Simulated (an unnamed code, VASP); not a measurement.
# InP in two plane-wave programs

Wanted: the spread between two codes on one cell, functional and k mesh. The cell is taken from a series of VASP runs on this material, whose earlier steps may have relaxed, scaled or displaced it; both programs get it as it stands.

Calculated with the unnamed code; plane waves, with VASP 6.6.1 beside it; zone-centre phonons at r2SCAN.

### 1. The structure

It takes space group F-43m (No. 216, cubic). Conventional cell: a = 5.905 Å, b = 5.905 Å, c = 5.905 Å, α = 90.00°, β = 90.00°, γ = 90.00°. In has 4 P at 2.56 Å nearest. Nearest to P lie 4 In at 2.56 Å. Farther neighbours are not listed.

### 2. VASP: zone-centre phonons, r2SCAN

Second derivatives magnify differences that forces hide, and they need a tight electronic threshold.

Lines of VASP's logs that name or quote its potential files are left out.

Input file INCAR:

```
SYSTEM = InP
PREC = Accurate
ENCUT = 450
EDIFF = 1E-08
NELM = 100
ISMEAR = 0
SIGMA = 0.03
LREAL = .FALSE.
ALGO = Normal
METAGGA = R2SCAN
LASPH = .TRUE.
NBANDS = 15
LORBIT = 11
LWAVE = .FALSE.
LCHARG = .FALSE.
KPAR = 2
IBRION = 6
NFREE = 2
POTIM = 0.015
NSW = 1
ISIF = 2
```

Input file POSCAR:

```
InP
1.0
    0.0000000000      2.9526128225      2.9526128225
    2.9526128225      0.0000000000      2.9526128225
    2.9526128225      2.9526128225      0.0000000000
In P
1 1
Direct
    0.0000000000      0.0000000000      0.0000000000
    0.7500000000      0.7500000000      0.7500000000
```

Input file KPOINTS:

```
Automatic mesh
0
Gamma
6 6 6
0 0 0
```

The projector-augmented-wave data sets are In_d and P (PBE family, release 64).

On the command line:

```
> mpirun -np 2 vasp_std
```

Numbers of over 12 decimals in the logs are rounded to 6 here.

What it wrote:

```text
[banner, memory and clock lines left out]
running    2 mpi-ranks, on    1 nodes
 distrk:  each k-point on    1 cores,    2 groups
 distr:  one band on    1 cores,    1 groups

 POSCAR found type information on POSCAR InP
 POSCAR found :  2 types and       2 ions
|                                                                             |
|               ----> ADVICE to this user running VASP <----                  |
|                                                                             |
|     You enforced a specific xc type in the INCAR file but a different       |
|     [... a line on the potential file left out ...]
|     I HOPE YOU KNOW WHAT YOU ARE DOING!                                     |
|                                                                             |

 LDA part: xc-table for (None), standard interpolation
 POSCAR, INCAR and KPOINTS ok, starting setup
 FFT: planning ... GRIDC
 FFT: planning ... GRID_SOFT
 FFT: planning ... GRID
 WAVECAR not read
 entering main loop
       N       E                     dE             d eps       ncg     rms          rms(c)
DAV:   1     0.841000996065E+02    0.84100E+02   -0.79539E+03   480   0.121E+03
DAV:   2    -0.278163153221E+02   -0.11192E+03   -0.10662E+03   529   0.301E+02
DAV:   3    -0.356660119435E+02   -0.78497E+01   -0.77990E+01   613   0.809E+01
DAV:   4    -0.358838281248E+02   -0.21782E+00   -0.21773E+00   624   0.147E+01
DAV:   5    -0.358951040147E+02   -0.11276E-01   -0.11276E-01   730   0.283E+00    0.727E+00
DAV:   6    -0.322926217971E+02    0.36025E+01   -0.16913E+00   599   0.299E+01    0.386E+00
DAV:   7    -0.322768921735E+02    0.15730E-01   -0.27307E-01   571   0.415E+00    0.242E+00
DAV:   8    -0.322862720172E+02   -0.93798E-02   -0.17772E-02   620   0.127E+00    0.107E+00
DAV:   9    -0.322877765657E+02   -0.15045E-02   -0.23829E-03   602   0.407E-01    0.115E-01
DAV:  10    -0.322877877173E+02   -0.11152E-04   -0.37525E-04   634   0.216E-01    0.152E-01
DAV:  11    -0.322878184836E+02   -0.30766E-04   -0.36328E-05   682   0.506E-02    0.100E-01
DAV:  12    -0.322878154816E+02    0.30021E-05   -0.45084E-05   571   0.103E-01    0.707E-02
DAV:  13    -0.322878154927E+02   -0.11122E-07   -0.22592E-06   641   0.113E-02    0.383E-02
DAV:  14    -0.322878155606E+02   -0.67934E-07   -0.15937E-07   698   0.641E-03    0.182E-02
DAV:  15    -0.322878157736E+02   -0.21296E-06   -0.38293E-07   613   0.128E-02    0.139E-02
DAV:  16    -0.322878157535E+02    0.20106E-07   -0.27065E-08   570   0.209E-03    0.754E-03
DAV:  17    -0.322878157838E+02   -0.30299E-07   -0.11383E-08   387   0.135E-03    0.958E-04
DAV:  18    -0.322878157755E+02    0.83060E-08   -0.23208E-09   289   0.563E-04
   1 F= -.32287816E+02 E0= -.32287816E+02  d E =-.538028E-16
[...]
2 F= -.32286940E+02 E0= -.32286940E+02  d E =-.183712E-12
[...]
3 F= -.32286941E+02 E0= -.32286941E+02  d E =-.185179E-12
[...]
4 F= -.32286934E+02 E0= -.32286934E+02  d E =-.183862E-12
 Finite differences progress:
  Degree of freedom:   2/  2
  Displacement:        1/  2
  Total:               3/  4
 bond charge predicted
       N       E                     dE             d eps       ncg     rms          rms(c)
DAV:   1    -0.322841669968E+02    0.27671E-02   -0.29451E-01  1380   0.240E+00    0.295E-01
DAV:   2    -0.322868905277E+02   -0.27235E-02   -0.23595E-02  1871   0.103E+00    0.827E-02
DAV:   3    -0.322868977930E+02   -0.72652E-05   -0.43178E-04  1591   0.182E-01    0.404E-02
DAV:   4    -0.322869274096E+02   -0.29617E-04   -0.12117E-04  1840   0.102E-01    0.182E-02
DAV:   5    -0.322869330708E+02   -0.56613E-05   -0.23564E-05  1632   0.341E-02    0.101E-02
DAV:   6    -0.322869331053E+02   -0.34452E-07   -0.15500E-06  2102   0.105E-02    0.733E-03
DAV:   7    -0.322869332040E+02   -0.98776E-07   -0.55941E-07  1681   0.600E-03    0.480E-03
DAV:   8    -0.322869331939E+02    0.10142E-07   -0.11534E-07  1915   0.211E-03    0.120E-03
DAV:   9    -0.322869331956E+02   -0.17112E-08   -0.20147E-08  1394   0.860E-04
   5 F= -.32286933E+02 E0= -.32286933E+02  d E =-.184092E-12
 Finite differences progress:
  Degree of freedom:   2/  2
  Displacement:        2/  2
  Total:               4/  4
```

From OUTCAR (step 2):

```text
ion  position               nearest neighbor table
   1  0.000  0.000  0.000-   2 2.56   2 2.56   2 2.56   2 2.56
   2  0.750  0.750  0.750-   1 2.56   1 2.56   1 2.56   1 2.56

  LATTYP: Found a face centered cubic cell.
 ALAT       =     5.9052256450

 Subroutine GETGRP returns: Found 24 space group operations
 (whereof 24 operations were pure point group operations)

The static configuration has the point symmetry T_d .

 Found     16 irreducible k-points:

   k-points           NKPTS =     16   k-points in BZ     NKDIM =     16   number of bands    NBANDS=     15

   dimension x,y,z NGX =    30 NGY =   30 NGZ =   30
   dimension x,y,z NGXF=    60 NGYF=   60 NGZF=   60

   ENCUT  =  450.0 eV  33.07 Ry    5.75 a.u.   7.22  7.22  7.22*2*pi/ulx,y,z

   NELECT =      18.0000    total number of electrons

 k-points in reciprocal lattice and weights: Automatic mesh
   0.00000000  0.00000000  0.00000000       0.005
   0.16666667  0.00000000  0.00000000       0.037
   0.33333333  0.00000000  0.00000000       0.037
   0.50000000  0.00000000  0.00000000       0.019
   0.16666667  0.16666667  0.00000000       0.028
   0.33333333  0.16666667  0.00000000       0.111
   0.50000000  0.16666667  0.00000000       0.111
  -0.33333333  0.16666667  0.00000000       0.111
  -0.16666667  0.16666667  0.00000000       0.056
[...]
-0.33333333  0.33333333  0.16666667       0.111
  -0.33333333  0.50000000  0.16666667       0.056

 average (electrostatic) potential at core
       1-101.4511       2 -85.9554

 E-fermi :   4.9334

 k-point     1 :       0.0000    0.0000    0.0000
  band No.  band energies     occupation
    ...
      5      -9.6818      2.00000
      6      -7.0718      2.00000
      7       4.7424      2.00000
      8       4.7719      2.00000
      9       4.7997      2.00000
     10       5.8073      0.00000
     11       9.1920      0.00000
     12       9.2084      0.00000
     13       9.2265      0.00000
     14      13.7730      0.00000
    ...

 k-point     2 :       0.1667    0.0000    0.0000
  band No.  band energies     occupation
    ...
      5      -9.6812      2.00000
      6      -6.7537      2.00000
      7       2.6354      2.00000
      8       4.4416      2.00000
      9       4.4841      2.00000
     10       6.8689      0.00000
     11       9.5978      0.00000
     12       9.6393      0.00000
     13       9.6731      0.00000
     14      13.8215      0.00000
    ...

 k-point     3 :       0.3333    0.0000    0.0000
  band No.  band energies     occupation
    ...
      5      -9.6752      2.00000
      6      -5.9415      2.00000
      7       0.2083      2.00000
      8       3.9675      2.00000
      9       4.0164      2.00000
     10       6.7208      0.00000
     11       9.9481      0.00000
     12      10.0183      0.00000
     13      11.4325      0.00000
     14      14.1106      0.00000
    ...

  Total       -0.0043476     -0.0019644     -0.0019644      0.0000000     -0.1131837      0.0000000
  in kB       -0.1353031     -0.0611342     -0.0611342      0.0000000     -3.5224504      0.0000000
  external PRESSURE =      -0.0858572 kB  Pullay stress =       0.0000000 kB

  energy-cutoff  :      450.00
  volume of cell :       51.48
      direct lattice vectors                 reciprocal lattice vectors
     0.000000000  2.952612822  2.952612822    -0.169341539  0.169341539  0.169341539
     2.952612822  0.000000000  2.952612822     0.169341539 -0.169341539  0.169341539
     2.952612822  2.952612822  0.000000000     0.169341539  0.169341539 -0.169341539

 POSITION                                       TOTAL-FORCE (eV/Angst)
 -----------------------------------------------------------------------------------
      0.00000      0.00000      0.00000        -0.117498      0.000000      0.000000
      4.41392      4.42892      4.42892         0.117498      0.000000      0.000000
 -----------------------------------------------------------------------------------
    total drift:                                0.000239     -0.000000     -0.000000

  FREE ENERGIE OF THE ION-ELECTRON SYSTEM (eV)
  ---------------------------------------------------
  free  energy   TOTEN  =       -32.2869331956 eV

  energy  without entropy=      -32.2869331956  energy(sigma->0) =      -32.28693320

 Eigenvectors and eigenvalues of the dynamical matrix
 ----------------------------------------------------

   1 f  =    8.854741 THz    55.635978 2PiTHz  295.362364 cm-1    36.620249 meV
             X         Y         Z           dx          dy          dz
      0.000000  0.000000  0.000000    -0.460326    0.000000    0.000000
      4.428919  4.428919  4.428919     0.887750    0.000000    0.000000

   2 f  =    8.854741 THz    55.635978 2PiTHz  295.362364 cm-1    36.620249 meV
             X         Y         Z           dx          dy          dz
      0.000000  0.000000  0.000000     0.000000    0.460326    0.000000
      4.428919  4.428919  4.428919     0.000000   -0.887750    0.000000

   3 f  =    8.854741 THz    55.635978 2PiTHz  295.362364 cm-1    36.620249 meV
             X         Y         Z           dx          dy          dz
      0.000000  0.000000  0.000000     0.000000    0.000000   -0.460326
      4.428919  4.428919  4.428919     0.000000    0.000000    0.887750

   4 f/i=    0.005956 THz     0.037421 2PiTHz    0.198663 cm-1     0.024631 meV
             X         Y         Z           dx          dy          dz
      0.000000  0.000000  0.000000     0.000000   -0.887750    0.000000
      4.428919  4.428919  4.428919     0.000000   -0.460326    0.000000

   5 f/i=    0.005956 THz     0.037421 2PiTHz    0.198663 cm-1     0.024631 meV
             X         Y         Z           dx          dy          dz
      0.000000  0.000000  0.000000     0.000000    0.000000    0.887750
      4.428919  4.428919  4.428919     0.000000    0.000000    0.460326

   6 f/i=    0.005956 THz     0.037421 2PiTHz    0.198663 cm-1     0.024631 meV
             X         Y         Z           dx          dy          dz
      0.000000  0.000000  0.000000    -0.887750    0.000000    0.000000
      4.428919  4.428919  4.428919    -0.460326    0.000000    0.000000

 ELASTIC MODULI CONTR FROM IONIC RELAXATION (kBar)
 Direction    XX          YY          ZZ          XY          YZ          ZX
 --------------------------------------------------------------------------------
 XX          -0.0000     -0.0000     -0.0000     -0.0000      0.0000     -0.0000
 YY          -0.0000     -0.0000     -0.0000     -0.0000     -0.0000     -0.0000
 ZZ          -0.0000     -0.0000     -0.0000      0.0000     -0.0000     -0.0000
 XY          -0.0000     -0.0000      0.0000   -226.9563      0.0000      0.0000
 YZ           0.0000     -0.0000     -0.0000      0.0000   -226.9563     -0.0000
 ZX          -0.0000     -0.0000     -0.0000      0.0000     -0.0000   -226.9563
 --------------------------------------------------------------------------------

 total charge
# of ion       s       p       d       tot
------------------------------------------
    1        0.814   0.782   9.901  11.497
    2        1.017   1.507   0.000   2.523
--------------------------------------------------
tot          1.830   2.289   9.901  14.020

[... 3 further parts left out ...]
```

CONTCAR:

```
InP
   1.00000000000000
     0.0000000000000000    2.9526128224999999    2.9526128224999999
     2.9526128224999999    0.0000000000000000    2.9526128224999999
     2.9526128224999999    2.9526128224999999    0.0000000000000000
  In              P
     1     1
Direct
     0.0000000000000000    0.0000000000000000    0.0000000000000000
     0.7525401230878789    0.7474598769121209    0.7474598769121209
```

The last energy, forces, stress and levels in OUTCAR belong to the last displaced cell, not to the cell of POSCAR.

### 3. The unnamed code: zone-centre phonons, r2SCAN

The unnamed code runs on its default PAW (the set named soft_2) files.

The same cell, functional, mesh and smearing now go to the unnamed code, which takes its cutoff from its data sets.

Input file input.yaml:

```yaml
crystal:
  lattice:
    - [0.0, 2.9526128225, 2.9526128225]
    - [2.9526128225, 0.0, 2.9526128225]
    - [2.9526128225, 2.9526128225, 0.0]
  atoms:
    - { symbol: In, position: [0.0, 0.0, 0.0] }
    - { symbol: P, position: [0.75, 0.75, 0.75] }
hamiltonian:
  xc: r2scan
  pseudopotentials: { kind: paw }
kpoints:
  mp_grid: { grid: [6, 6, 6] }
scf:
  occupations: { method: gaussian, width: 0.03 }
phonons:
  method: dfpt
  qpoints: [[0, 0, 0]]
```

On the command line:

```
> dft run input.yaml --threads 4 --pin off --max-ram 9216MiB --backend cpu --events-out ev --progress --plain --runs-dir out
```

What it wrote:

```text
Engine: dft, x86_64-unknown-linux-gnu
Pseudopotentials: kind: paw
Pseudopotential: In, paw, valence charge 13, recommended cutoff 500 eV (meta_gga), In.paw
Pseudopotential: P, paw, valence charge 5, recommended cutoff 500 eV (meta_gga), P.paw
Functional definition: r2SCAN
  parameter k0 = 0.174
  parameter k1 = 0.065
  parameter a1 = 4.9479
  exchange = r2scan_x(k0 = k0, k1 = k1, a1 = a1)
  correlation = r2scan_c
Crystal: 2 atoms, lattice volume = 51.481 Å³
Basis set: ecut = 500 eV, 1291 PW (Γ), exchange–correlation on 160×160×160 points (125 copies of the dense FFT grid, shifted against one another)
Bands: 13, of which v1, the nominal top of the filled ones, is band 9 counted from 1 (8 counted from 0)
Symmetry: 24 space group operations
k-points: 46 of 216 (irreducible under 4 space group operations, time reversal used)
Non-local potential: In, projectors of the file, l = 0: 2, l = 1: 2, l = 2: 2, l = 3: 2
Non-local potential: P, projectors of the file, l = 0: 2, l = 1: 2, l = 2: 2
PAW form: soft (Blöchl's): semilocal exchange-correlation on the pseudo side does not see the compensation charge
PAW frozen core: In, regenerated for the run's functional (the file was generated under x = pbe(κ = 0.804, μ = 0.219515), c = pbe(β = 0.066725))
PAW frozen core: P, regenerated for the run's functional (the file was generated under x = pbe(κ = 0.804, μ = 0.219515), c = pbe(β = 0.066725))
PAW one-centre angular grid: In, 590 points (default); XC on 289 of its mesh's 2783 points in the sphere
PAW one-centre angular grid: P, 302 points (default); XC on 160 Gauss nodes
Initial density: superposition of atomic densities (neutral atoms: chi_scale 0, normalization atom), corrected by the library's trained network
Initial wavefunctions: pseudopotential atomic-orbital guess
Functional: x = r2scan, c = r2scan; τ floored in thin density (d = 2e-4 eV/Å³)
SCF iter   1: F=—  HF=-6371.721810 eV  |F-HF|=—  |Δ(HF+E_count)|=         —  Δρ=6.93e-3  dr2=1.81e-2  dr2_τ=1.04e-2  ethr=1.77e-3  ⟨swp⟩=6.1  Hψ=4092  notcnv=0
preconditioner: auto → none  [insulator: Δε(μ)=0.974 eV  Ē_g=15.471 eV  σ=0.030 eV  W_gap=1.00  n_scr=14 (ndim 8)  ℏωp=22.0 eV  f_vac=0.023  D(μ)=0.00/eV (n_scr^D=0)  ε∞_Penn≈3.0]
SCF iter   2: F=—  HF=-6371.729012 eV  |F-HF|=—  |Δ(HF+E_count)|=   7.20e-3  Δρ=1.84e-3  dr2=2.03e-3  dr2_τ=1.15e-4  ethr=1.00e-4  ⟨swp⟩=3.0  Hψ=1734  notcnv=0
SCF iter   3: F=—  HF=-6371.729000 eV  |F-HF|=—  |Δ(HF+E_count)|=   1.16e-5  Δρ=1.10e-3  dr2=3.68e-4  dr2_τ=1.08e-5  ethr=1.13e-5  ⟨swp⟩=3.0  Hψ=1033  notcnv=0
SCF iter   4: F=—  HF=-6371.729094 eV  |F-HF|=—  |Δ(HF+E_count)|=   9.38e-5  Δρ=4.84e-4  dr2=7.16e-5  dr2_τ=1.22e-6  ethr=2.05e-6  ⟨swp⟩=1.5  Hψ=658  notcnv=0
SCF iter   5: F=—  HF=-6371.729103 eV  |F-HF|=—  |Δ(HF+E_count)|=   9.37e-6  Δρ=9.78e-5  dr2=2.79e-6  dr2_τ=5.48e-8  ethr=3.98e-7  ⟨swp⟩=2.4  Hψ=986  notcnv=0
SCF iter   6: F=—  HF=-6371.729104 eV  |F-HF|=—  |Δ(HF+E_count)|=   4.38e-7  Δρ=1.46e-5  dr2=6.76e-8  dr2_τ=1.51e-9  ethr=1.55e-8  ⟨swp⟩=2.6  Hψ=1030  notcnv=0
SCF iter   7: F=—  HF=-6371.729106 eV  |F-HF|=—  |Δ(HF+E_count)|=   2.52e-6  Δρ=1.59e-6  dr2=1.36e-9  dr2_τ=1.29e-10  ethr=3.75e-10  ⟨swp⟩=2.0  Hψ=1012  notcnv=0
SCF iter   8: F=—  HF=-6371.729106 eV  |F-HF|=—  |Δ(HF+E_count)|=  2.80e-10  Δρ=1.84e-7  dr2=2.08e-11  dr2_τ=4.45e-13  ethr=7.57e-12  ⟨swp⟩=3.0  Hψ=1266  notcnv=0
SCF iter   9: F=-6371.729106 eV  HF=-6371.729106 eV  |F-HF|=5.46e-12  |Δ(HF+E_count)|=  5.46e-12  Δρ=2.21e-8  dr2=2.47e-13  dr2_τ=9.71e-15  ethr=1.00e-12  ⟨swp⟩=7.2  Hψ=3121  notcnv=0
SCF 1 converged in 9 iterations: F = -6371.729106 eV  dr2 = 2.47e-13
  greatest PAW one-centre occupation: 0.981 electrons in one spin orbital (limit 2), on the In atom at site 0 (counted from 0), in its partial waves of l = 2
DFPT response loops at Γ: preconditioner auto → none (the input reference at scf.mixing.eps_inf says where Resta's filter doesn't serve); β = 0.50; Broyden in place of MSR1
SCF converged after 9 iterations
Free energy (F): -6371.729106 eV
Harris-Foulkes:  -6371.729106 eV  (|F-HF|=5.46e-12)
Internal energy: -6371.729106 eV  (E = F + TS)
E sigma→0 (E₀):  -6371.729106 eV
Fermi energy:    7.055042 eV
--- Per-component energies (eV) ---
  E_band       = -65.813497
  E_kinetic    = 312.736765
  E_local      = -1413.323365  (includes V_loc(G=0)·N_el)
  E_nonlocal   = 401.520971
  E_hartree    = 558.212948
  E_xc         = -258.770199
  E_vxc        = -170.914008  (∫ρ·V_xc dr)
  E_paw        = -4761.414827  (= ΣΔE_a)
  E_vpaw       = -322.468438  (= ΣTr[D̂ρ^β])
  E_aug_tail   = 0.000008  (compensation charges beyond the density's cutoff)
  E_vtau       = 10.208664  (kinetic-family band-sum trace: ∫τ·v_τ [+ j·A + Jᵃ·Aᵃ] dr)
  E_ewald      = -1211.566111
  E_core_change = 0.874704  (= ΣΔE_core)
  E_smearing   = -0.000000  (= −TS)
  E_closure    = -0.000000  (closes the sum)
  Σ components = -6371.729106   (vs F -6371.729106, Δ=0.00e0)
--- Band table (eV; the first three rows and the last of 46) ---
  k-point 0: bands = [... 5 lower, -5.3035, 6.5386, 6.5386, 6.5386, 7.5705, 10.9617, 10.9617, 10.9617]
  k-point 1: bands = [... 5 lower, -4.9858, 4.3841, 6.2362, 6.2362, 8.6376, 11.3672, 11.4057, 11.4057]
  k-point 2: bands = [... 5 lower, -4.1727, 1.9532, 5.7612, 5.7612, 8.4962, 11.7440, 11.7440, 13.1973]
  k-point 45: bands = [... 5 lower, -3.0716, 1.0023, 3.4421, 4.4621, 10.4842, 11.1345, 12.6116, 14.3642]
--- Phonons (Γ-DFPT): 2 representative perturbations + reference, on 46 of 216 k-points (Σ response iterations 12) ---
  k mesh reduced under 4 symmetry operations, with k and −k counted as one. Each operation leaves every solved perturbation unchanged. A smaller set is not considered because the functional reads the kinetic-energy density
  ASR residual: 7.358e-5 → 0.000e0 eV/Å²; symmetrization residual: 1.772e-5 eV/Å²
  ASR residual per site (eV/Å²): 3.28e-5 7.36e-5
  Γ frequencies (cm⁻¹): 0.00 0.00 0.00 296.47 296.47 296.47
  non-analytic LO–TO correction: not included (Born effective charges unavailable; polar crystals: no LO–TO splitting at Γ)
--- Phonons (arbitrary-q DFPT): 1 explicit q-point ---
  q = [0, 0, 0] (of the zone-centre solve; hermiticity 4.50e-6, symmetrization 7.60e-14): -0.00 0.00 0.00 296.47 296.47 296.47
  sum rule: each row above includes the acoustic sum rule's correction from the zone centre's row sums; it moved no ω² by more than (0.80 cm⁻¹)²
```

Elapsed: 8.1 s, on 4 threads of Intel Xeon Platinum 8488C (Sapphire Rapids), shared host; peak memory 1.3 GiB; 27 s of CPU time.

### 4. Differences

Known differences besides the potentials themselves: VASP keeps PBE cores, the unnamed code makes them for the functional; the cutoff is 500 eV in the unnamed code and 450 eV in VASP; VASP uses finite displacements, the unnamed code perturbation theory. Total energies have different zeros and are not compared.

Compared:

```csv
quantity,unnamed code,VASP,difference
optical mode 1 to 3 (cm⁻¹),296.5,295.4,+0.38 %
```

Modes are paired by rising frequency and degeneracy, not by their patterns, so a pair may still set unlike modes beside each other.

### 5. Summary of results

| Quantity | Value |
| --- | --- |
| r.m.s. difference of the optical zone-centre modes, each program's sorted by frequency (zone-centre phonons, r2SCAN) | 1.1 cm⁻¹ |

In words: The r.m.s. difference of the optical zone-centre modes, each program's sorted by frequency is 1.1 cm⁻¹ (zone-centre phonons, r2SCAN). Such differences can come from data sets, numerical settings and the points named under the comparisons, not from the functional's error against experiment.

[Lines on the potential files, build, host, timing and source positions are cut from VASP's logs without a mark.]

[Logs are printed without paths, hosts, clocks, repeated set-up lines and the standing remarks that a program may print on its own settings, such as how far it seeks lower states.]

[Hosts, paths, dates, database ids (printed as entryN), source tags and the programs' standing remarks are cut or masked in the printed files.]
